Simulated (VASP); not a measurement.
# BePd (P4mm) in VASP: single point with r2SCAN

Aim: the single point of BePd with r2SCAN.

Everything below comes from runs of VASP 6.6.1. Logs are shortened: lines on timing, memory, paths and dates and some standing lists are left out, and cuts for length are marked.

## Step 1: The cell of the first run

It takes space group P4mm (No. 99, tetragonal). Conventional cell: a = 2.813 Å, b = 2.813 Å, c = 2.813 Å, α = 90.00°, β = 90.00°, γ = 90.00°. Within 3.2 Å of Be (site symmetry 4mm) lie 8 Pd at 2.39 to 2.48 Å and 6 Be at 2.81 Å. Within 3.2 Å of Pd (site symmetry 4mm) lie 8 Be at 2.39 to 2.48 Å and 6 Pd at 2.81 Å.

## Step 2: Single point, r2SCAN

POSCAR reads:

```
BePd
1.0
    2.8130000000      0.0000000000      0.0000000000
    0.0000000000      2.8130000000      0.0000000000
    0.0000000000      0.0000000000      2.8130000000
Be Pd
1 1
Direct
   -0.0266619268      0.0000000000      0.0000000000
    0.5000000000      0.5000000000      0.5000000000
```

INCAR.step1 reads:

```
SYSTEM = BePd
PREC     = Accurate       ! precision mode
ENCUT    = 520            ! plane-wave cutoff, eV
ISMEAR   = 0              ! smearing method
SIGMA    = 0.15           ! smearing width, eV
LREAL    = .FALSE.        ! projectors in reciprocal space
LASPH    = .TRUE.         ! aspherical terms in the spheres
NELM     = 60             ! most SCF steps
NBANDS   = 13             ! bands
GGA      = PE             ! functional
ALGO     = Normal         ! electronic algorithm
EDIFF    = 1E-4           ! SCF threshold, eV
LWAVE    = .TRUE.         ! write WAVECAR
LCHARG   = .FALSE.        ! write CHGCAR
```

INCAR.step2 reads:

```
SYSTEM = BePd
PREC     = Accurate       ! precision mode
ENCUT    = 520            ! plane-wave cutoff, eV
EDIFF    = 1E-6           ! SCF threshold, eV
ISMEAR   = 0              ! smearing method
SIGMA    = 0.15           ! smearing width, eV
LREAL    = .FALSE.        ! projectors in reciprocal space
LASPH    = .TRUE.         ! aspherical terms in the spheres
NELM     = 60             ! most SCF steps
ALGO     = Normal         ! electronic algorithm
ISIF     = 2              ! what is computed and relaxed
LWAVE    = .FALSE.        ! write WAVECAR
LCHARG   = .FALSE.        ! write CHGCAR
METAGGA  = R2SCAN         ! meta-GGA
LMIXTAU  = .TRUE.       
NBANDS   = 13             ! bands
ISTART   = 1
```

KPOINTS reads:

```
Automatic mesh
0
G
  16 16 16
  0 0 0
```

Potentials or basis: VASP PAW PBE potentials, release 64 (Be, Pd).

Run with:

```bash
$ cat potpaw_PBE.64/Be/POTCAR potpaw_PBE.64/Pd/POTCAR > POTCAR
$ cp INCAR.step1 INCAR
$ mpirun -np 1 vasp_std > vasp.out
$ cp INCAR.step2 INCAR
$ mpirun -np 1 vasp_std > vasp.out
```

OUTCAR:

```text
SYSTEM = BePd
   PREC = Accurate
   ENCUT = 520
   EDIFF = 1E-6
   ISMEAR = 0
   LREAL = .FALSE.
   LASPH = .TRUE.
   NELM = 60
   ISIF = 2
   METAGGA = R2SCAN
   ISTART = 1

 ion  position               nearest neighbor table
   1  0.973  0.000  0.000-   2 2.39   2 2.39   2 2.39   2 2.39   2 2.48   2 2.48   2 2.48   2 2.48

   2  0.500  0.500  0.500-   1 2.39   1 2.39   1 2.39   1 2.39   1 2.48   1 2.48   1 2.48   1 2.48

  LATTYP: Found a simple cubic cell.
 ALAT       =     2.8130000000

  Lattice vectors:

 A1 = (   2.8130000000,   0.0000000000,   0.0000000000)
 A2 = (   0.0000000000,   2.8130000000,   0.0000000000)
 A3 = (   0.0000000000,   0.0000000000,   2.8130000000)

Analysis of symmetry for initial positions (statically):
=====================================================================
 Subroutine PRICEL returns:
 Original cell was already a primitive cell.

 Routine SETGRP: Setting up the symmetry group for a
 simple cubic supercell.

 Subroutine GETGRP returns: Found  8 space group operations
 (whereof  8 operations were pure point group operations)
 out of a pool of 48 trial point group operations.

The static configuration has the point symmetry C_4v.

Analysis of symmetry for dynamics (positions and initial velocities):
=====================================================================
 Subroutine PRICEL returns:
 Original cell was already a primitive cell.

 Routine SETGRP: Setting up the symmetry group for a
 simple cubic supercell.

 Subroutine GETGRP returns: Found  8 space group operations
 (whereof  8 operations were pure point group operations)
 out of a pool of 48 trial point group operations.

The dynamic configuration has the point symmetry C_4v.

 Subroutine INISYM returns: Found  8 space group operations
 (whereof  8 operations are pure point group operations),
 and found     1 'primitive' translations

----------------------------------------------------------------------------------------

                                     Primitive cell

  volume of cell :      22.2592

  direct lattice vectors                    reciprocal lattice vectors
     2.813000000  0.000000000  0.000000000     0.355492357  0.000000000  0.000000000
     0.000000000  2.813000000  0.000000000     0.000000000  0.355492357  0.000000000
     0.000000000  0.000000000  2.813000000     0.000000000  0.000000000  0.355492357

  length of vectors
     2.813000000  2.813000000  2.813000000     0.355492357  0.355492357  0.355492357

  position of ions in fractional coordinates (direct lattice)
     0.973338073  0.000000000  0.000000000
     0.500000000  0.500000000  0.500000000

  ion indices of the primitive-cell ions
   primitive index   ion index
                 1           1
                 2           2

----------------------------------------------------------------------------------------

 KPOINTS: Automatic mesh

Automatic generation of k-mesh.
 Grid dimensions read from file:
 generate k-points for:   16   16   16

 Generating k-lattice:

  Cartesian coordinates                     Fractional coordinates (reciprocal lattice)
     0.022218272  0.000000000  0.000000000     0.062500000  0.000000000  0.000000000
     0.000000000  0.022218272  0.000000000     0.000000000  0.062500000  0.000000000
     0.000000000  0.000000000  0.022218272     0.000000000  0.000000000  0.062500000

  Length of vectors
     0.022218272  0.022218272  0.022218272

  Shift w.r.t. Gamma in fractional coordinates (k-lattice)
     0.000000000  0.000000000  0.000000000

 Subroutine IBZKPT returns following result:
 ===========================================

 Found    405 irreducible k-points:

 Following reciprocal coordinates:
            Coordinates               Weight
  0.000000  0.000000  0.000000      1.000000
  0.062500  0.000000  0.000000      2.000000
  0.000000  0.062500  0.000000      4.000000
  0.125000  0.000000  0.000000      2.000000
  0.000000  0.125000  0.000000      4.000000
  0.187500  0.000000  0.000000      2.000000
[... 16 lines left out ...]
  0.187500  0.062500  0.000000      8.000000
  0.000000  0.187500  0.062500      8.000000
 [... further k-points ...]
   k-points           NKPTS =    405   k-points in BZ     NKDIM =    405   number of bands    NBANDS=     13
   number of dos      NEDOS =    301   number of ions     NIONS =      2
   total plane-waves  NPLWV =  13824
   dimension x,y,z NGX =    24 NGY =   24 NGZ =   24
   dimension x,y,z NGXF=    48 NGYF=   48 NGZF=   48
   ions per type =               1   1
   NGX,Y,Z   is equivalent  to a cutoff of  14.18, 14.18, 14.18 a.u.
   NGXF,Y,Z  is equivalent  to a cutoff of  28.37, 28.37, 28.37 a.u.
 SYSTEM =  BePd
   PREC   = accura    normal or accurate (medium, high low for compatibility)
   ISTART =      1    job   : 0-new  1-cont  2-samecut
   ICHARG =      0    charge: 1-file 2-atom 10-const
   ISPIN  =      1    spin polarized calculation?
   LNONCOLLINEAR =      F non collinear calculations
   LSORBIT =      F    spin-orbit coupling
   LASPH  =      T    aspherical Exc in radial PAW
   ENCUT  =  520.0 eV  38.22 Ry    6.18 a.u.   5.23  5.23  5.23*2*pi/ulx,y,z
   NELM   =     60;   NELMIN=  2; NELMDL=  0     # of ELM steps
   EDIFF  = 0.1E-05   stopping-criterion for ELM
   LREAL  =      F    real-space projection
   EDIFFG = 0.1E-04   stopping-criterion for IOM
   NSW    =      0    number of steps for IOM
   IBRION =     -1    ionic relax: 0-MD 1-quasi-New 2-CG
   NFREE  =      0    steps in history (QN), initial steepest desc. (CG)
   ISIF   =      2    stress and relaxation
   ISYM   =      2    0-nonsym 1-usesym 2-fastsym
   POTIM  = 0.5000    time-step for ionic-motion
   TEBEG  =    0.0;   TEEND  =   0.0 temperature during run
   PSTRESS=    0.0 pullay stress
   NELECT =      12.0000    total number of electrons
   NUPDOWN=      -1.0000    fix difference up-down
   EMIN   =  10.00;   EMAX   =-10.00  energy-range for DOS
   EFERMI =   0.00;   METHOD = LEGACY
   ISMEAR =     0;   SIGMA  =   0.15  broadening in eV -4-tet -1-fermi 0-gaus
   EFERMI_NEDOS =   21; number of points for ismear=-14 and -15
   IALGO  =     38    algorithm
   IMIX   =      4    mixing-type and parameters
     AMIX     =   0.40;   BMIX     =  1.00
     AMIX_MAG =   1.60;   BMIX_MAG =  1.00
  volume/ion in A,a.u.               =      11.13        75.11
  Fermi-wavevector in a.u.,A,eV,Ry     =   1.332393  2.517857 24.154012  1.775270
  Thomas-Fermi vector in A             =   2.461331
   LORBIT       =      0    0 simple, 1 ext, 2 COOP (PROOUT), +10 PAW based schemes
   METAGGA = R2SCAN    functional components
   LHFCALC =     F    Hartree Fock is set to
   AEXX    =    0.0000 exact exchange contribution
   IVDW    =     0    specifies the selected vdW correction
   LEPSILON=     F    determine dielectric tensor
   LRPA    =     F    only Hartree local field effects (RPA)
 non-spin polarized calculation
 Gauss-broadening in eV      SIGMA  =   0.15
  energy-cutoff  :      520.00
  volume of cell :       22.26
 maximum number of plane-waves:       624
 NGX is ok and might be reduce to    24
   NGX = 11   NGY = 11   NGZ = 11

 number of electron      12.0000003 magnetization

 Free energy of the ion-electron system (eV)
  ---------------------------------------------------
  ext. energy  EPLUGINS =         0.00000000
  ---------------------------------------------------
  free energy    TOTEN  =       -28.45117362 eV

  energy without entropy =      -28.44214971  energy(sigma->0) =      -28.44666167

 E-fermi :   9.8423     XC(G=0): -13.4540

 val. band max:        9.8388509555   @ k =   0.4375   0.3125   0.3125
 cond. band min:       9.8427017992   @ k =   0.5000   0.1250   0.1250
 fundamental gap:      0.0038508436
 Fermi energy:         9.8423399186

 k-point     1 :       0.0000    0.0000    0.0000
  band No.  band energies     occupation
      1      -0.4194      2.00000
      2       3.9861      2.00000
      3       3.9883      2.00000
      4       7.3458      2.00000
      5       7.3478      2.00000
      6       7.3478      2.00000
      7      15.7199      0.00000
      8      15.7199      0.00000
      9      15.7652      0.00000
     10      24.5400      0.00000
     11      24.6091      0.00000
     12      27.7613      0.00000
     13      30.7910      0.00000

 k-point     2 :       0.0625    0.0000    0.0000
  band No.  band energies     occupation
      1      -0.3394      2.00000
      2       4.0070      2.00000
      3       4.0264      2.00000
      4       7.2704      2.00000
      5       7.2704      2.00000
      6       7.3513      2.00000
      7      15.4231      0.00000
      8      15.8705      0.00000
      9      15.8705      0.00000
     10      24.4827      0.00000
     11      24.8810      0.00000
     12      27.8127      0.00000
     13      30.7915      0.00000

 k-point     3 :       0.0000    0.0625    0.0000
  band No.  band energies     occupation
      1      -0.3393      2.00000
      2       4.0054      2.00000
      3       4.0280      2.00000
      4       7.2665      2.00000
      5       7.2710      2.00000
      6       7.3549      2.00000
      7      15.3739      0.00000
      8      15.8714      0.00000
      9      15.9238      0.00000
     10      24.4295      0.00000
     11      24.9194      0.00000
     12      27.8222      0.00000
     13      30.7916      0.00000
[... 305 lines left out ...]
 k-point    23 :       0.1875    0.0625    0.0000
  band No.  band energies     occupation
      1       0.3462      2.00000
      2       4.1762      2.00000
      3       4.3419      2.00000
      4       6.6905      2.00000
      5       6.7763      2.00000
      6       7.3291      2.00000
      7      13.5568      0.00000
      8      16.6233      0.00000
      9      17.0756      0.00000
     10      23.8848      0.00000
     11      26.2624      0.00000
     12      28.5083      0.00000
     13      30.7509      0.00000

 k-point    24 :       0.0000    0.1875    0.0625
  band No.  band energies     occupation
      1       0.3478      2.00000
      2       4.1760      2.00000
      3       4.3424      2.00000
      4       6.6826      2.00000
      5       6.7809      2.00000
      6       7.3329      2.00000
      7      13.5316      0.00000
      8      16.6182      0.00000
      9      17.1236      0.00000
     10      23.8343      0.00000
     11      26.2222      0.00000
     12      28.5795      0.00000
     13      30.7558      0.00000

 [... further k-points ...]

------------------------ aborting loop because EDIFF is reached ----------------------------------------

  FORCE on cell =-STRESS in cart. coord.  units (eV):
  Direction    XX          YY          ZZ          XY          YZ          ZX
  --------------------------------------------------------------------------------------
  -------------------------------------------------------------------------------------
  Total        0.0671813      0.1181637      0.1181637      0.0000000      0.0000000     -0.0000000
  in kB        4.8355940      8.5052202      8.5052202      0.0000000      0.0000000     -0.0000000
  external PRESSURE =       7.2820115 kB  Pullay stress =       0.0000000 kB

 VOLUME and BASIS-vectors are now :
 -----------------------------------------------------------------------------
  energy-cutoff  :      520.00
  volume of cell :       22.26
      direct lattice vectors                 reciprocal lattice vectors
     2.813000000  0.000000000  0.000000000     0.355492357  0.000000000  0.000000000
     0.000000000  2.813000000  0.000000000     0.000000000  0.355492357  0.000000000
     0.000000000  0.000000000  2.813000000     0.000000000  0.000000000  0.355492357

 POSITION                                       TOTAL-FORCE (eV/Angst)
 -----------------------------------------------------------------------------------
      2.73800      0.00000      0.00000         0.328588      0.000000     -0.000000
      1.40650      1.40650      1.40650        -0.328588     -0.000000      0.000000
 -----------------------------------------------------------------------------------
    total drift:                               -0.000039     -0.000000     -0.000000

  FREE ENERGIE OF THE ION-ELECTRON SYSTEM (eV)
  ---------------------------------------------------
  free  energy   TOTEN  =       -28.4511736170 eV

  energy  without entropy=      -28.4421497145  energy(sigma->0) =      -28.44666167
```

Run time: 11 min. Hardware: 1 thread of Oxide Virtual Turin-like, shared host; peak memory 0.22 GiB.

What came out:

| Property | Result |
| --- | --- |
| Free energy | -28.4512 eV |
| Pressure | 0.7 GPa |
| Largest force | 0.329 eV/Å |
| Band gap on the k mesh | zero (band 6 reaches 14.91 eV, above the bottom of band 7 at 8.46 eV) |

Forces in eV/Å, atoms in the order of the input:
```
Be   0.329  0.000  0.000
Pd  -0.329  0.000  0.000
```

Caveat: the cell differs from its parent crystal (all Be atoms moved +0.075 Å, as atom 1 towards its neighbour atom 1 (Be) at 2.813 Å); the PAW data sets were made with another functional, which shifts forces and pressure a little.
